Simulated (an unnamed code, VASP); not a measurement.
# Cross-check of SrMn2As2 between VASP and the unnamed code

Wanted: the spread between two codes on one cell, functional and k mesh. The cell is taken from a series of VASP runs on this material, whose earlier steps may have relaxed, scaled or displaced it; both programs get it as it stands.

Main program and level: unnamed code; plane waves, with VASP 6.6.1 beside it; single point at HSE06.

## Step 1: The structure

Symmetry: P-3m1, No. 164, trigonal system. Conventional cell: a = 4.076 Å, b = 4.076 Å, c = 7.351 Å, α = 90.00°, β = 90.00°, γ = 120.00°. Nearest to Sr lie 6 As at 3.14 Å. Nearest to As lie 4 Mn at 2.43 to 2.48 Å and 3 Sr at 3.14 Å. Nearest to Mn lie 4 As at 2.43 to 2.48 Å. Farther neighbours are not listed.

As a file:

```cif
data_structure
_symmetry_space_group_name_H-M 'P-3m1'
_symmetry_Int_Tables_number 164
_cell_length_a 4.0763
_cell_length_b 4.0763
_cell_length_c 7.3515
_cell_angle_alpha 90.000
_cell_angle_beta 90.000
_cell_angle_gamma 120.000
_cell_volume 105.79
loop_
_atom_site_label
_atom_site_type_symbol
_atom_site_symmetry_multiplicity
_atom_site_Wyckoff_symbol
_atom_site_fract_x
_atom_site_fract_y
_atom_site_fract_z
_atom_site_occupancy
Sr1 Sr 1 a 0.00000 0.00000 0.00000 1
As1 As 2 d 0.33333 0.66667 0.28204 1
Mn1 Mn 2 d 0.33333 0.66667 0.61232 1
```

## Step 2: VASP: single point, HSE06

A single point gives forces, pressure and levels at one fixed geometry, so differences don't come from the geometry; what else differs is listed under the comparison.

Lines of VASP's logs that name or quote its potential files are left out.

The run reads the wave functions of an earlier VASP run, which isn't shown here.

Contents of INCAR:

```
SYSTEM = SrMn2As2
PREC = Accurate
ENCUT = 400
EDIFF = 1E-06
NELM = 150
ISMEAR = 1
SIGMA = 0.1
LREAL = .FALSE.
ALGO = Normal
LHFCALC = .TRUE.
AEXX = 0.25
GGA = PE
HFSCREEN = 0.2
LASPH = .TRUE.
NBANDS = 31
ISPIN = 2
MAGMOM = 0 0 0 4 -4
LMAXMIX = 4
PRECFOCK = Fast
LORBIT = 11
LWAVE = .FALSE.
LCHARG = .FALSE.
KPAR = 4
```

Contents of POSCAR:

```
SrMn2As2
1.0
    4.0763099881      0.0000000000      0.0000000000
   -2.0381549941      3.5301880034      0.0000000000
    0.0000000000      0.0000000000      7.3514670000
Sr As Mn
1 2 2
Direct
    0.0000000000      0.0000000000      0.0000000000
    0.3333333333      0.6666666667      0.2820430000
    0.6666666667      0.3333333333      0.7179570000
    0.3333333333      0.6666666667      0.6123170000
    0.6666666667      0.3333333333      0.3876830000
```

Contents of KPOINTS:

```
Automatic mesh
0
Gamma
5 5 3
0 0 0
```

The projector-augmented-wave data sets are Sr_sv, As and Mn_pv (PBE family, release 64).

Started as:

```sh
$ mpirun -np 4 vasp_std
```

Numbers of over 12 decimals in the logs are rounded to 6 here.

The program printed:

```text
[banner, memory and clock lines left out]
running    4 mpi-ranks, on    1 nodes
 distrk:  each k-point on    1 cores,    4 groups
 distr:  one band on    1 cores,    1 groups

 POSCAR found type information on POSCAR SrAsMn
 POSCAR found :  3 types and       5 ions
 LDA part: xc-table for (Slater+PW92), standard interpolation
 found WAVECAR, reading the header
 POSCAR, INCAR and KPOINTS ok, starting setup
 FFT: planning ... GRIDC
 FFT: planning ... GRID_SOFT
 FFT: planning ... GRID
 reading WAVECAR
 the WAVECAR file was read successfully
 initial charge from wavefunction
 entering main loop
       N       E                     dE             d eps       ncg     rms          rms(c)
DAV:   1    -0.425151689049E+02   -0.42515E+02   -0.26517E+00  1818   0.188E+01    0.781E+00
DAV:   2    -0.430489235325E+02   -0.53375E+00   -0.12020E+00  1869   0.928E+00    0.553E+00
DAV:   3    -0.431070624386E+02   -0.58139E-01   -0.27084E-01  1789   0.305E+00    0.348E+00
DAV:   4    -0.431053437386E+02    0.17187E-02   -0.33651E-02  1883   0.105E+00    0.205E+00
DAV:   5    -0.431053762117E+02   -0.32473E-04   -0.98091E-03  1728   0.575E-01    0.118E+00
DAV:   6    -0.431053127274E+02    0.63484E-04   -0.12630E-03  1947   0.201E-01    0.679E-01
DAV:   7    -0.431052334743E+02    0.79253E-04   -0.27307E-04  1822   0.124E-01    0.393E-01
DAV:   8    -0.431051985099E+02    0.34964E-04   -0.63448E-05  2007   0.457E-02    0.223E-01
DAV:   9    -0.431051873806E+02    0.11129E-04   -0.16538E-05  1893   0.223E-02    0.129E-01
DAV:  10    -0.431051849915E+02    0.23891E-05   -0.39894E-06  1636   0.116E-02    0.745E-02
DAV:  11    -0.431051843420E+02    0.64947E-06   -0.12123E-06  1251   0.815E-03
   1 F= -.43105184E+02 E0= -.43105244E+02  d E =0.179448E-03  mag=     0.0000
```

OUTCAR, selected parts (step 2):

```text
ion  position               nearest neighbor table
   1  0.000  0.000  0.000-   2 3.14   3 3.14   3 3.14   2 3.14   3 3.14   2 3.14   4 3.70   5 3.70
                             5 3.70   4 3.70   4 3.70   5 3.70
   2  0.333  0.667  0.282-   4 2.43   5 2.48   5 2.48   5 2.48   1 3.14   1 3.14   1 3.14
   3  0.667  0.333  0.718-   5 2.43   4 2.48   4 2.48   4 2.48   1 3.14   1 3.14   1 3.14
   4  0.333  0.667  0.612-   2 2.43   3 2.48   3 2.48   3 2.48   5 2.88   5 2.88   5 2.88   1 3.70
                             1 3.70   1 3.70
   5  0.667  0.333  0.388-   3 2.43   2 2.48   2 2.48   2 2.48   4 2.88   4 2.88   4 2.88   1 3.70
                             1 3.70   1 3.70

  LATTYP: Found a hexagonal cell.
 ALAT       =     4.0763099881
 C/A-ratio  =     1.8034612239

 Subroutine GETGRP returns: Found 12 space group operations
 (whereof 12 operations were pure point group operations)

The static configuration has the point symmetry D_3d.

 Found     12 irreducible k-points:

   k-points           NKPTS =     12   k-points in BZ     NKDIM =     75   number of bands    NBANDS=     31

   dimension x,y,z NGX =    28 NGY =   28 NGZ =   48
   dimension x,y,z NGXF=    56 NGYF=   56 NGZF=   96

   ENCUT  =  400.0 eV  29.40 Ry    5.42 a.u.   6.65  6.65 11.99*2*pi/ulx,y,z

   NELECT =      46.0000    total number of electrons

 k-points in reciprocal lattice and weights: Automatic mesh
   0.00000000  0.00000000  0.00000000       0.013
   0.20000000  0.00000000  0.00000000       0.080
   0.40000000  0.00000000  0.00000000       0.080
   0.20000000  0.20000000  0.00000000       0.080
   0.40000000  0.20000000  0.00000000       0.080
   0.00000000  0.00000000  0.33333333       0.027
   0.20000000  0.00000000  0.33333333       0.080
   0.00000000  0.20000000  0.33333333       0.080
   0.40000000  0.00000000  0.33333333       0.080
   0.00000000  0.40000000  0.33333333       0.080
   0.20000000  0.20000000  0.33333333       0.160
   0.40000000  0.20000000  0.33333333       0.160

  exchange ACFDT corr.  =         0.00000000  see jH, gK, PRB 81, 115126

 average (electrostatic) potential at core
       1 -31.7581       2 -44.8499       3 -44.8499       4 -63.0551       5 -63.0551

 E-fermi :   5.3933

 spin component 1
 k-point     1 :       0.0000    0.0000    0.0000
  band No.  band energies     occupation
    ...
     19       2.8936      1.00000
     20       2.8936      1.00000
     21       4.0630      1.00000
     22       5.3103      0.99749
     23       5.3103      0.99748
     24       6.8703     -0.00000
     25       7.4422      0.00000
     26       7.4422      0.00000
     27       7.9233      0.00000
     28       8.7383      0.00000
    ...

 k-point     2 :       0.2000    0.0000    0.0000
  band No.  band energies     occupation
    ...
     19       1.9826      1.00000
     20       2.8358      1.00000
     21       3.3027      1.00000
     22       3.8773      1.00000
     23       4.5165      1.00000
     24       6.4140     -0.00000
     25       7.6668      0.00000
     26       7.7125      0.00000
     27       8.2256      0.00000
     28       8.8562      0.00000
    ...

 k-point     3 :       0.4000    0.0000    0.0000
  band No.  band energies     occupation
    ...
     19       1.2655      1.00000
     20       1.9525      1.00000
     21       2.7087      1.00000
     22       3.0913      1.00000
     23       3.5087      1.00000
     24       5.7990     -0.00000
     25       7.5000      0.00000
     26       7.7916      0.00000
     27       8.0221      0.00000
     28       8.5120      0.00000
    ...

 k-point     4 :       0.2000    0.2000    0.0000
  band No.  band energies     occupation
    ...
     19       1.4327      1.00000
     20       1.8725      1.00000
     21       2.4128      1.00000
     22       2.9986      1.00000
     23       3.6757      1.00000
     24       6.3421     -0.00000
     25       7.6839      0.00000
     26       7.7345      0.00000
     27       7.9120      0.00000
     28       8.5456      0.00000
    ...

 k-point     5 :       0.4000    0.2000    0.0000
  band No.  band energies     occupation
    ...
     19       1.1660      1.00000
     20       1.7206      1.00000
     21       2.2781      1.00000
     22       2.6814      1.00000
     23       2.9444      1.00000
     24       6.4087     -0.00000
     25       7.3444     -0.00000
     26       7.5836      0.00000
     27       8.0680      0.00000
     28       8.4045      0.00000
    ...

 k-point     6 :       0.0000    0.0000    0.3333
  band No.  band energies     occupation
    ...
     19       2.9601      1.00000
     20       2.9601      1.00000
     21       3.0819      1.00000
     22       5.1452      1.00126
     23       5.1452      1.00126
     24       7.0654     -0.00000
     25       7.5264      0.00000
     26       7.5264      0.00000
     27       8.5564      0.00000
     28       8.9025      0.00000
    ...

  energy-cutoff  :      400.00
  volume of cell :      105.79
      direct lattice vectors                 reciprocal lattice vectors
     4.076309988  0.000000000  0.000000000     0.245319910  0.141635516  0.000000000
    -2.038154994  3.530188003  0.000000000     0.000000000  0.283271032  0.000000000
     0.000000000  0.000000000  7.351467000     0.000000000  0.000000000  0.136027272

 POSITION                                       TOTAL-FORCE (eV/Angst)
 -----------------------------------------------------------------------------------
      0.00000      0.00000      0.00000        -0.000000      0.000000     -0.000000
     -0.00000      2.35346      2.07343        -0.000000     -0.000000     -1.442036
      2.03815      1.17673      5.27804        -0.000000      0.000000      1.442036
     -0.00000      2.35346      4.50143         0.000000     -0.000000      0.302965
      2.03815      1.17673      2.85004        -0.000000      0.000000     -0.302965
 -----------------------------------------------------------------------------------
    total drift:                               -0.000003      0.000001     -0.000000

  FREE ENERGIE OF THE ION-ELECTRON SYSTEM (eV)
  ---------------------------------------------------
  free  energy   TOTEN  =       -43.1051843420 eV

  energy  without entropy=      -43.1053637895  energy(sigma->0) =      -43.10524416

 total charge
# of ion       s       p       d       tot
------------------------------------------
    1        2.014   5.827   0.215   8.055
    2        1.210   1.768   0.030   3.008
    3        1.210   1.768   0.030   3.008
    4        0.309   6.292   4.934  11.535
    5        0.309   6.292   4.934  11.535
--------------------------------------------------
tot          5.052  21.947  10.143  37.142

 magnetization (x)
# of ion       s       p       d       tot
------------------------------------------
    1        0.000   0.000   0.000   0.000
    2        0.001   0.014  -0.009   0.006
    3       -0.001  -0.014   0.009  -0.006
    4        0.049   0.070   4.083   4.202
    5       -0.049  -0.070  -4.083  -4.202
--------------------------------------------------
tot          0.000   0.000  -0.000  -0.000

[... 1 further part left out ...]
```

The magnetic state follows from one typed start and may not be the lowest. Methfessel-Paxton smearing is not meant for a cell with a gap.

[end of part 1 of 2]

[Lines on the potential files, build, host, timing and source positions are cut from VASP's logs without a mark.]

[Logs are printed without paths, hosts, clocks, repeated set-up lines and the standing remarks that a program may print on its own settings, such as how far it seeks lower states.]

[Hosts, paths, dates, database ids (printed as entryN), source tags and the programs' standing remarks are cut or masked in the printed files.]
